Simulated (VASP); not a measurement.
LiMnSe2: equation of state with PBE

The system is LiMnSe2.

```
Se Mn Li
1.0
     3.99342    0.00000    0.00000
    -1.99671    3.45840    0.00000
     0.00000    0.00000    6.57119
Se Mn Li
2 1 1
Direct
  0.66667 0.33333 0.49326
  0.33333 0.66667 0.99060
  0.33333 0.66667 0.34165
  0.00000 0.00000 0.82270
```

The cell comes from a database or a generator and needn't be the stable form of this composition.

```json
{
  "Program": "VASP 6.6.1",
  "Task": "equation of state",
  "Functional": "PBE",
  "Potentials or basis": "VASP PAW PBE potentials, release 64 (Se, Mn_pv, Li_sv)",
  "Cutoff": "520 eV",
  "k mesh": "8 × 8 × 4",
  "Occupations": "fermi-dirac, width 0.05 eV",
  "Spin": "collinear spin, ferromagnetic start",
  "Starting moments": "[0.0, 0.0, 4.0, 0.0] μB",
  "Further INCAR settings": "ALGO = Normal; EDIFF = 1e-07; NBANDS = 26"
}
```

The equilibrium volume is 22.61 Å³/atom, the bulk modulus at fixed shape and positions is 43 GPa and the pressure derivative of the bulk modulus is 4.4.

Energy against volume, from the lowest point:
| volume (Å³/atom) | energy (meV/atom) |
| --- | --- |
| 21.327 | 10.78 |
| 21.781 | 4.29 |
| 22.235 | 0.81 |
| 22.688 | 0.00 |
| 23.142 | 1.60 |
| 23.596 | 5.37 |
| 24.050 | 11.08 |

All runs of the series together: 21 min on 1 thread of Intel(R) Xeon(R) Platinum 8488C (Sapphire Rapids) (shared host).

Caveat: the cutoff is under 1.25 times the usual one of these potentials, so pressure, stress and relaxed cells hold a basis-set (Pulay) error; the cell was scaled at fixed shape and fractional positions, which overstates the stiffness of a crystal with free parameters, most of all of layers and chains.
